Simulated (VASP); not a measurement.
# ScIr2 (Fd-3m) in VASP: further runs, part 2 of 2

VASP 6.6.1. Earlier steps stand in the parts before.

## (4) Single point, r2SCAN

This run uses another cell than the first one, of 17.62 Å³/atom.

The input, POSCAR:

```
ScIr2
1.0
    0.0000000000      3.7530490100      3.7530490100
    3.7530490100      0.0000000000      3.7530490100
    3.7530490100      3.7530490100      0.0000000000
Sc Ir
2 4
Direct
    0.0000000000      0.0000000000      0.0000000000
    0.2500000000      0.2500000000      0.2500000000
    0.6250000000      0.6250000000      0.6250000000
    0.1250000000      0.6250000000      0.6250000000
    0.6250000000      0.6250000000      0.1250000000
    0.6250000000      0.1250000000      0.6250000000
```

The input, INCAR.step1:

```
PREC = Accurate
ENCUT = 520
ISMEAR = -1
SIGMA = 0.1
LREAL = F
LASPH = T
NELM = 100
NBANDS = 38
GGA = PE
ALGO = Normal
EDIFF = 1E-4
LWAVE = T
LCHARG = F
```

The input, INCAR.step2:

```
PREC = Accurate
ENCUT = 520
EDIFF = 1E-6
ISMEAR = -1
SIGMA = 0.1
LREAL = F
LASPH = T
NELM = 100
ALGO = Normal
ISIF = 2
LWAVE = F
LCHARG = F
METAGGA = R2SCAN
LMIXTAU = T
NBANDS = 38
ISTART = 1
```

The input, KPOINTS:

```
regular mesh
0
Gamma
  8 8 8
```

Potentials or basis: VASP PAW PBE potentials, release 64 (Sc_sv, Ir).

Launch:

```
$ cat potpaw_PBE.64/Sc_sv/POTCAR potpaw_PBE.64/Ir/POTCAR > POTCAR
$ cp INCAR.step1 INCAR
$ mpirun -np 1 vasp_std > vasp.out
$ cp INCAR.step2 INCAR
$ mpirun -np 1 vasp_std > vasp.out
```

OUTCAR:

```text
PREC = Accurate
   ENCUT = 520
   EDIFF = 1E-6
   ISMEAR = -1
   LREAL = F
   LASPH = T
   NELM = 100
   ISIF = 2
   METAGGA = R2SCAN
   ISTART = 1

 ion  position               nearest neighbor table
   1  0.000  0.000  0.000-   3 3.11   5 3.11   6 3.11   3 3.11   4 3.11   5 3.11   3 3.11   4 3.11
                             6 3.11   4 3.11   5 3.11   6 3.11   2 3.25   2 3.25   2 3.25   2 3.25
   2  0.250  0.250  0.250-   3 3.11   4 3.11   6 3.11   3 3.11   4 3.11   5 3.11   3 3.11   5 3.11
                             6 3.11   4 3.11   5 3.11   6 3.11   1 3.25   1 3.25   1 3.25   1 3.25
   3  0.625  0.625  0.625-   4 2.65   5 2.65   6 2.65   5 2.65   6 2.65   4 2.65   1 3.11   2 3.11
                             1 3.11   2 3.11   1 3.11   2 3.11
   4  0.125  0.625  0.625-   3 2.65   5 2.65   6 2.65   3 2.65   5 2.65   6 2.65   2 3.11   1 3.11
                             2 3.11   1 3.11   1 3.11   2 3.11
   5  0.625  0.625  0.125-   3 2.65   3 2.65   4 2.65   6 2.65   6 2.65   4 2.65   1 3.11   2 3.11
                             1 3.11   2 3.11   1 3.11   2 3.11
   6  0.625  0.125  0.625-   3 2.65   5 2.65   3 2.65   4 2.65   5 2.65   4 2.65   1 3.11   2 3.11
                             1 3.11   2 3.11   1 3.11   2 3.11

  LATTYP: Found a face centered cubic cell.
 ALAT       =     7.5060980200

  Lattice vectors:

 A1 = (   0.0000000000,   3.7530490100,   3.7530490100)
 A2 = (   3.7530490100,   0.0000000000,   3.7530490100)
 A3 = (   3.7530490100,   3.7530490100,   0.0000000000)

Analysis of symmetry for initial positions (statically):
=====================================================================
 Subroutine PRICEL returns:
 Original cell was already a primitive cell.

 Routine SETGRP: Setting up the symmetry group for a
 face centered cubic supercell.

 Subroutine GETGRP returns: Found 48 space group operations
 (whereof 24 operations were pure point group operations)
 out of a pool of 48 trial point group operations.

The static configuration has the point symmetry T_d .
 The point group associated with its full space group is O_h .

Analysis of symmetry for dynamics (positions and initial velocities):
=====================================================================
 Subroutine PRICEL returns:
[... 143 lines left out ...]
   METAGGA = R2SCAN    functional components
   LHFCALC =     F    Hartree Fock is set to
   AEXX    =    0.0000 exact exchange contribution
   IVDW    =     0    specifies the selected vdW correction
   LEPSILON=     F    determine dielectric tensor
   LRPA    =     F    only Hartree local field effects (RPA)
 non-spin polarized calculation
  energy-cutoff  :      520.00
  volume of cell :      105.73
 maximum number of plane-waves:      2884
   NGX = 19   NGY = 19   NGZ = 19

 number of electron      58.0000003 magnetization

 Free energy of the ion-electron system (eV)
  ---------------------------------------------------
  ext. energy  EPLUGINS =         0.00000000
  ---------------------------------------------------
  free energy    TOTEN  =      -237.03121104 eV

  energy without entropy =     -236.89519162  energy(sigma->0) =     -236.96320133

 E-fermi :   6.9005     XC(G=0): -13.1604

 val. band max:        6.8949635627   @ k =   0.2500   0.1250   0.0000
 cond. band min:       6.9397700068   @ k =   0.1250   0.0000   0.0000
 fundamental gap:      0.0448064442
 Fermi energy:         6.9004725909

 k-point     1 :       0.0000    0.0000    0.0000
  band No.  band energies     occupation
      1     -45.2725      2.00000
      2     -45.2327      2.00000
      3     -22.9400      2.00000
      4     -22.9400      2.00000
      5     -22.9399      2.00000
      6     -22.8297      2.00000
[... 973 lines left out ...]
     37       9.3256      0.00000
     38       9.5387      0.00000

 [... further k-points ...]

------------------------ aborting loop because EDIFF is reached ----------------------------------------

  FORCE on cell =-STRESS in cart. coord.  units (eV):
  Direction    XX          YY          ZZ          XY          YZ          ZX
  --------------------------------------------------------------------------------------
  -------------------------------------------------------------------------------------
  Total       -7.3090982     -7.3090982     -7.3090982      0.0000000     -0.0000000     -0.0000000
  in kB     -110.7622257   -110.7622257   -110.7622257      0.0000000     -0.0000000     -0.0000000
  external PRESSURE =    -110.7622257 kB  Pullay stress =       0.0000000 kB

 VOLUME and BASIS-vectors are now :
 -----------------------------------------------------------------------------
  energy-cutoff  :      520.00
  volume of cell :      105.73
      direct lattice vectors                 reciprocal lattice vectors
     0.000000000  3.753049010  3.753049010    -0.133225012  0.133225012  0.133225012
     3.753049010  0.000000000  3.753049010     0.133225012 -0.133225012  0.133225012
     3.753049010  3.753049010  0.000000000     0.133225012  0.133225012 -0.133225012

 POSITION                                       TOTAL-FORCE (eV/Angst)
 -----------------------------------------------------------------------------------
      0.00000      0.00000      0.00000         0.000000      0.000000      0.000000
      1.87652      1.87652      1.87652        -0.000000      0.000000     -0.000000
      4.69131      4.69131      4.69131         0.000000     -0.000000     -0.000000
      4.69131      2.81479      2.81479         0.000000     -0.000000     -0.000000
      2.81479      2.81479      4.69131         0.000000     -0.000000     -0.000000
      2.81479      4.69131      2.81479         0.000000     -0.000000     -0.000000
 -----------------------------------------------------------------------------------
    total drift:                                0.000000      0.000000      0.000000

  FREE ENERGIE OF THE ION-ELECTRON SYSTEM (eV)
  ---------------------------------------------------
  free  energy   TOTEN  =      -237.0312110358 eV

  energy  without entropy=     -236.8951916204  energy(sigma->0) =     -236.96320133
```

Run time: 8.6 min. Hardware: 1 thread of Intel Xeon Platinum 8259CL at 2.50GHz (Skylake/Cascade Lake), shared host; peak memory 0.31 GiB.

Results:

* Free energy: -237.0312 eV
* Pressure: -11.1 GPa
* Band gap on the k mesh: zero (bands 29 and 30 overlap by 0.60 eV)

Levels at points of the mesh, in eV from the Fermi level:
| k point | band 25 | band 26 | band 27 | band 28 | band 29 | band 30 | band 31 | band 32 | band 33 | band 34 |
| --- | --- | --- | --- | --- | --- | --- | --- | --- | --- | --- |
| (0.00, 0.00, 0.00) | -0.65 | -0.65 | -0.49 | -0.49 | -0.31 | -0.31 | -0.31 | 1.19 | 2.02 | 2.02 |
| (0.50, 0.00, 0.00) | -0.83 | -0.83 | -0.77 | -0.33 | -0.33 | 0.90 | 0.90 | 1.02 | 1.08 | 1.08 |
| (0.50, 0.50, 0.00) | -2.56 | -2.56 | -0.67 | -0.67 | -0.55 | -0.55 | 0.48 | 0.48 | 1.87 | 1.87 |

Caveat: the cell stands under tension; the PAW data sets were made with another functional, which shifts forces and pressure a little; spin-orbit coupling is left out, which moves the levels of the heavy elements.

## (5) The runs side by side

```csv
cell,gap on the mesh (eV),pressure (GPa)
"a = 5.240 Å, angles 60.0°, 6 atoms",none,-3.4
"a = 5.274 Å, angles 60.0°, 6 atoms",none,-7.5
"a = 5.308 Å, angles 60.0°, 6 atoms",none,-11.1
```

Alike in all rows: task single point; level r2SCAN; potentials or basis VASP PAW PBE potentials, release 64 (Sc_sv, Ir); no spin polarisation; k mesh 8 × 8 × 8; cutoff (eV) 520; smearing fermi-dirac 0.1 eV.

Caveats: the cell stands under tension; the PAW data sets were made with another functional, which shifts forces and pressure a little; spin-orbit coupling is left out, which moves the levels of the heavy elements.

Total energies depend on the potentials used, so only differences within one code and one set of settings carry meaning.

The gap in the log of VASP goes by the Fermi energy; the results here count the filled bands.